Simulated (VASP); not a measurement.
# Cs2ScAgBr6 (Fm-3m) in VASP: single point with r2SCAN

Aim: the single point of Cs2ScAgBr6 with r2SCAN.

Program: VASP 6.6.1. These are calculated values, not measurements. Logs are shortened: lines on timing, memory, paths and dates and some standing lists are left out, and cuts for length are marked.

### Step 1. The structure

The structure is cubic, space group Fm-3m (No. 225). Conventional cell: a = 11.164 Å, b = 11.164 Å, c = 11.164 Å, α = 90.00°, β = 90.00°, γ = 90.00°. Cs (site symmetry -43m) has 12 Br at 3.95 Å as nearest neighbours. Around Sc (site symmetry m-3m) lie 6 Br at 2.68 Å. Ag (site symmetry m-3m) is surrounded by 6 Br at 2.90 Å. Br (site symmetry 4mm) has 1 Sc at 2.68 Å and 1 Ag at 2.90 Å as nearest neighbours.

The cell comes from a database or a generator and needn't be the stable form of this composition.

### Step 2. Single point, r2SCAN

Contents of POSCAR:

```
Cs2ScAgBr6
1.0
    0.0000000000      5.5820140000      5.5820140000
    5.5820140000      0.0000000000      5.5820140000
    5.5820140000      5.5820140000      0.0000000000
Cs Sc Ag Br
2 1 1 6
Direct
    0.7500000000      0.7500000000      0.7500000000
    0.2500000000      0.2500000000      0.2500000000
    0.0000000000      0.0000000000      0.0000000000
    0.5000000000      0.5000000000      0.5000000000
    0.7600540000      0.2399460000      0.2399460000
    0.2399460000      0.2399460000      0.7600540000
    0.2399460000      0.7600540000      0.7600540000
    0.2399460000      0.7600540000      0.2399460000
    0.7600540000      0.2399460000      0.7600540000
    0.7600540000      0.7600540000      0.2399460000
```

Contents of INCAR.step1:

```
PREC = Accurate
ENCUT = 520
ISMEAR = 0
SIGMA = 0.01
LREAL = False
LASPH = True
NELM = 100
NBANDS = 52
GGA = PE
ALGO = Normal
EDIFF = 1E-4
LWAVE = True
LCHARG = False
```

Contents of INCAR.step2:

```
PREC = Accurate
ENCUT = 520
EDIFF = 1E-6
ISMEAR = 0
SIGMA = 0.01
LREAL = False
LASPH = True
NELM = 100
ALGO = Normal
ISIF = 2
LWAVE = False
LCHARG = True
METAGGA = R2SCAN
LMIXTAU = True
LELF = True
LVHAR = True
NBANDS = 52
ISTART = 1
```

Contents of KPOINTS:

```
regular mesh
0
Gamma
  3 3 3
```

Potentials or basis: VASP PAW PBE potentials, release 64 (Cs_sv, Sc_sv, Ag, Br).

On the command line:

```bash
cat potpaw_PBE.64/Cs_sv/POTCAR potpaw_PBE.64/Sc_sv/POTCAR potpaw_PBE.64/Ag/POTCAR potpaw_PBE.64/Br/POTCAR > POTCAR
cp INCAR.step1 INCAR
mpirun -np 1 vasp_std > vasp.out
cp INCAR.step2 INCAR
mpirun -np 1 vasp_std > vasp.out
```

OUTCAR:

```text
PREC = Accurate
   ENCUT = 520
   EDIFF = 1E-6
   ISMEAR = 0
   LREAL = False
   LASPH = True
   NELM = 100
   ISIF = 2
   METAGGA = R2SCAN
   ISTART = 1

 ion  position               nearest neighbor table
   1  0.750  0.750  0.750-
   2  0.250  0.250  0.250-
   3  0.000  0.000  0.000-   5 2.68   6 2.68   7 2.68   8 2.68   9 2.68  10 2.68
   4  0.500  0.500  0.500-   5 2.90   6 2.90   7 2.90   8 2.90   9 2.90  10 2.90
   5  0.760  0.240  0.240-   3 2.68   4 2.90
   6  0.240  0.240  0.760-   3 2.68   4 2.90
   7  0.240  0.760  0.760-   3 2.68   4 2.90
   8  0.240  0.760  0.240-   3 2.68   4 2.90
   9  0.760  0.240  0.760-   3 2.68   4 2.90
  10  0.760  0.760  0.240-   3 2.68   4 2.90

  LATTYP: Found a face centered cubic cell.
 ALAT       =    11.1640280000

  Lattice vectors:

 A1 = (   0.0000000000,   5.5820140000,   5.5820140000)
 A2 = (   5.5820140000,   0.0000000000,   5.5820140000)
 A3 = (   5.5820140000,   5.5820140000,   0.0000000000)

Analysis of symmetry for initial positions (statically):
=====================================================================
 Subroutine PRICEL returns:
 Original cell was already a primitive cell.

 Routine SETGRP: Setting up the symmetry group for a
 face centered cubic supercell.

 Subroutine GETGRP returns: Found 48 space group operations
 (whereof 48 operations were pure point group operations)
 out of a pool of 48 trial point group operations.

The static configuration has the point symmetry O_h .

Analysis of symmetry for dynamics (positions and initial velocities):
=====================================================================
 Subroutine PRICEL returns:
 Original cell was already a primitive cell.

 Routine SETGRP: Setting up the symmetry group for a
 face centered cubic supercell.

 Subroutine GETGRP returns: Found 48 space group operations
 (whereof 48 operations were pure point group operations)
 out of a pool of 48 trial point group operations.

The dynamic configuration has the point symmetry O_h .

 Subroutine INISYM returns: Found 48 space group operations
 (whereof 48 operations are pure point group operations),
 and found     1 'primitive' translations

----------------------------------------------------------------------------------------

                                     Primitive cell

  volume of cell :     347.8586

  direct lattice vectors                    reciprocal lattice vectors
     0.000000000  5.582014000  5.582014000    -0.089573405  0.089573405  0.089573405
     5.582014000  0.000000000  5.582014000     0.089573405 -0.089573405  0.089573405
     5.582014000  5.582014000  0.000000000     0.089573405  0.089573405 -0.089573405

  length of vectors
     7.894159904  7.894159904  7.894159904     0.155145688  0.155145688  0.155145688

  position of ions in fractional coordinates (direct lattice)
     0.750000000  0.750000000  0.750000000
     0.250000000  0.250000000  0.250000000
     0.000000000  0.000000000  0.000000000
     0.500000000  0.500000000  0.500000000
     0.760054000  0.239946000  0.239946000
     0.239946000  0.239946000  0.760054000
     0.239946000  0.760054000  0.760054000
     0.239946000  0.760054000  0.239946000
     0.760054000  0.239946000  0.760054000
     0.760054000  0.760054000  0.239946000

  ion indices of the primitive-cell ions
   primitive index   ion index
                 1           1
                 2           2
                 3           3
                 4           4
                 5           5
                 6           6
                 7           7
                 8           8
                 9           9
                10          10

----------------------------------------------------------------------------------------

 KPOINTS: regular mesh

Automatic generation of k-mesh.
 Grid dimensions read from file:
 generate k-points for:    3    3    3

 Generating k-lattice:

  Cartesian coordinates                     Fractional coordinates (reciprocal lattice)
    -0.029857802  0.029857802  0.029857802     0.333333333  0.000000000  0.000000000
     0.029857802 -0.029857802  0.029857802     0.000000000  0.333333333  0.000000000
     0.029857802  0.029857802 -0.029857802     0.000000000  0.000000000  0.333333333

  Length of vectors
     0.051715229  0.051715229  0.051715229

  Shift w.r.t. Gamma in fractional coordinates (k-lattice)
     0.000000000  0.000000000  0.000000000

 Subroutine IBZKPT returns following result:
 ===========================================

 Found      4 irreducible k-points:

 Following reciprocal coordinates:
            Coordinates               Weight
  0.000000  0.000000  0.000000      1.000000
  0.333333  0.000000  0.000000      8.000000
  0.333333  0.333333  0.000000      6.000000
 -0.333333  0.333333  0.000000     12.000000
   k-points           NKPTS =      4   k-points in BZ     NKDIM =      4   number of bands    NBANDS=     52
   number of dos      NEDOS =    301   number of ions     NIONS =     10
   total plane-waves  NPLWV = 216000
   dimension x,y,z NGX =    60 NGY =   60 NGZ =   60
   dimension x,y,z NGXF=   120 NGYF=  120 NGZF=  120
   ions per type =               2   1   1   6
   NGX,Y,Z   is equivalent  to a cutoff of  12.64, 12.64, 12.64 a.u.
   NGXF,Y,Z  is equivalent  to a cutoff of  25.27, 25.27, 25.27 a.u.
 SYSTEM =  unknown system
   PREC   = accura    normal or accurate (medium, high low for compatibility)
   ISTART =      1    job   : 0-new  1-cont  2-samecut
   ICHARG =      0    charge: 1-file 2-atom 10-const
   ISPIN  =      1    spin polarized calculation?
   LNONCOLLINEAR =      F non collinear calculations
   LSORBIT =      F    spin-orbit coupling
   LASPH  =      T    aspherical Exc in radial PAW
   ENCUT  =  520.0 eV  38.22 Ry    6.18 a.u.  14.68 14.68 14.68*2*pi/ulx,y,z
   NELM   =    100;   NELMIN=  2; NELMDL=  0     # of ELM steps
   EDIFF  = 0.1E-05   stopping-criterion for ELM
   LREAL  =      F    real-space projection
   EDIFFG = 0.1E-04   stopping-criterion for IOM
   NSW    =      0    number of steps for IOM
   IBRION =     -1    ionic relax: 0-MD 1-quasi-New 2-CG
   NFREE  =      0    steps in history (QN), initial steepest desc. (CG)
   ISIF   =      2    stress and relaxation
   ISYM   =      2    0-nonsym 1-usesym 2-fastsym
   POTIM  = 0.5000    time-step for ionic-motion
   TEBEG  =    0.0;   TEEND  =   0.0 temperature during run
   PSTRESS=    0.0 pullay stress
   NELECT =      82.0000    total number of electrons
   NUPDOWN=      -1.0000    fix difference up-down
   EMIN   =  10.00;   EMAX   =-10.00  energy-range for DOS
   EFERMI =   0.00;   METHOD = LEGACY
   ISMEAR =     0;   SIGMA  =   0.01  broadening in eV -4-tet -1-fermi 0-gaus
   EFERMI_NEDOS =   21; number of points for ismear=-14 and -15
   IALGO  =     38    algorithm
   IMIX   =      4    mixing-type and parameters
     AMIX     =   0.40;   BMIX     =  1.00
     AMIX_MAG =   1.60;   BMIX_MAG =  1.00
  volume/ion in A,a.u.               =      34.79       234.75
  Fermi-wavevector in a.u.,A,eV,Ry     =   1.011297  1.911073 13.914960  1.022721
  Thomas-Fermi vector in A             =   2.144338
   LORBIT       =      0    0 simple, 1 ext, 2 COOP (PROOUT), +10 PAW based schemes
   METAGGA = R2SCAN    functional components
   LHFCALC =     F    Hartree Fock is set to
   AEXX    =    0.0000 exact exchange contribution
   IVDW    =     0    specifies the selected vdW correction
   LEPSILON=     F    determine dielectric tensor
   LRPA    =     F    only Hartree local field effects (RPA)
 non-spin polarized calculation
 Gauss-broadening in eV      SIGMA  =   0.01
  energy-cutoff  :      520.00
  volume of cell :      347.86
 maximum number of plane-waves:      9378
   NGX = 29   NGY = 29   NGZ = 29

 number of electron      82.0000003 magnetization

 Free energy of the ion-electron system (eV)
  ---------------------------------------------------
  ext. energy  EPLUGINS =         0.00000000
  ---------------------------------------------------
  free energy    TOTEN  =      -179.81358985 eV

  energy without entropy =     -179.81358985  energy(sigma->0) =     -179.81358985

 E-fermi :  -0.2403     XC(G=0):  -8.5222

 val. band max:       -0.3229110952   @ k =   0.3333   0.0000   0.0000
 cond. band min:       3.0420496981   @ k =   0.3333   0.3333   0.0000
 fundamental gap:      3.3649607933
 Fermi energy:        -0.2403319470

 k-point     1 :       0.0000    0.0000    0.0000
  band No.  band energies     occupation
      1     -51.5083      2.00000
      2     -29.1208      2.00000
      3     -29.1208      2.00000
      4     -29.1207      2.00000
      5     -20.6126      2.00000
      6     -20.6050      2.00000
[... 44 lines left out ...]
     51       5.9826      0.00000
     52       5.9826      0.00000

 k-point     2 :       0.3333    0.0000    0.0000
  band No.  band energies     occupation
      1     -51.5083      2.00000
      2     -29.1208      2.00000
      3     -29.1208      2.00000
      4     -29.1207      2.00000
      5     -20.6104      2.00000
      6     -20.6066      2.00000
[... 44 lines left out ...]
     51       6.3850      0.00000
     52       6.8664      0.00000

 k-point     3 :       0.3333    0.3333    0.0000
  band No.  band energies     occupation
      1     -51.5083      2.00000
      2     -29.1208      2.00000
      3     -29.1208      2.00000
      4     -29.1207      2.00000
      5     -20.6103      2.00000
      6     -20.6065      2.00000
[... 44 lines left out ...]
     51       6.9914      0.00000
     52       7.0101      0.00000

 k-point     4 :      -0.3333    0.3333    0.0000
  band No.  band energies     occupation
      1     -51.5083      2.00000
      2     -29.1208      2.00000
      3     -29.1208      2.00000
      4     -29.1207      2.00000
      5     -20.6083      2.00000
      6     -20.6083      2.00000
[... 44 lines left out ...]
     51       7.2624      0.00000
     52       7.3359      0.00000

------------------------ aborting loop because EDIFF is reached ----------------------------------------

  FORCE on cell =-STRESS in cart. coord.  units (eV):
  Direction    XX          YY          ZZ          XY          YZ          ZX
  --------------------------------------------------------------------------------------
  -------------------------------------------------------------------------------------
  Total       -1.9817208     -1.9817208     -1.9817208     -0.0000000      0.0000000     -0.0000000
  in kB       -9.1274674     -9.1274674     -9.1274674     -0.0000000      0.0000000     -0.0000000
  external PRESSURE =      -9.1274674 kB  Pullay stress =       0.0000000 kB

 VOLUME and BASIS-vectors are now :
 -----------------------------------------------------------------------------
  energy-cutoff  :      520.00
  volume of cell :      347.86
      direct lattice vectors                 reciprocal lattice vectors
     0.000000000  5.582014000  5.582014000    -0.089573405  0.089573405  0.089573405
     5.582014000  0.000000000  5.582014000     0.089573405 -0.089573405  0.089573405
     5.582014000  5.582014000  0.000000000     0.089573405  0.089573405 -0.089573405

 POSITION                                       TOTAL-FORCE (eV/Angst)
 -----------------------------------------------------------------------------------
      8.37302      8.37302      8.37302         0.000000      0.000000     -0.000000
      2.79101      2.79101      2.79101        -0.000000     -0.000000      0.000000
      0.00000      0.00000      0.00000         0.000000      0.000000      0.000000
      5.58201      5.58201      5.58201         0.000000      0.000000      0.000000
      2.67876      5.58201      5.58201         0.000678      0.000000      0.000000
      5.58201      5.58201      2.67876         0.000000      0.000000      0.000678
      8.48526      5.58201      5.58201        -0.000678      0.000000      0.000000
      5.58201      2.67876      5.58201         0.000000      0.000678      0.000000
      5.58201      8.48526      5.58201         0.000000     -0.000678      0.000000
      5.58201      5.58201      8.48526         0.000000      0.000000     -0.000678
 -----------------------------------------------------------------------------------
    total drift:                                0.000000      0.000000      0.000000

  FREE ENERGIE OF THE ION-ELECTRON SYSTEM (eV)
  ---------------------------------------------------
  free  energy   TOTEN  =      -179.8135898506 eV

  energy  without entropy=     -179.8135898506  energy(sigma->0) =     -179.81358985
```

Wall time 14 min (1 thread of Intel Xeon Platinum 8375C at 2.90GHz (Ice Lake), shared host); peak memory 0.59 GiB.

What came out:

```yaml
Free_energy: -179.8136 eV
Pressure: -0.9 GPa
Band_gap_on_the_k_mesh: 3.36 eV, indirect (least direct gap 3.39 eV)
```

Caveat: the PAW data sets were made with another functional, which shifts forces and pressure a little; spin-orbit coupling is left out, which moves the levels of the heavy elements; an odd mesh through Γ misses points on the zone boundary, where band edges often lie. r2SCAN opens gaps a little over a GGA but as a rule still falls short of measured ones.
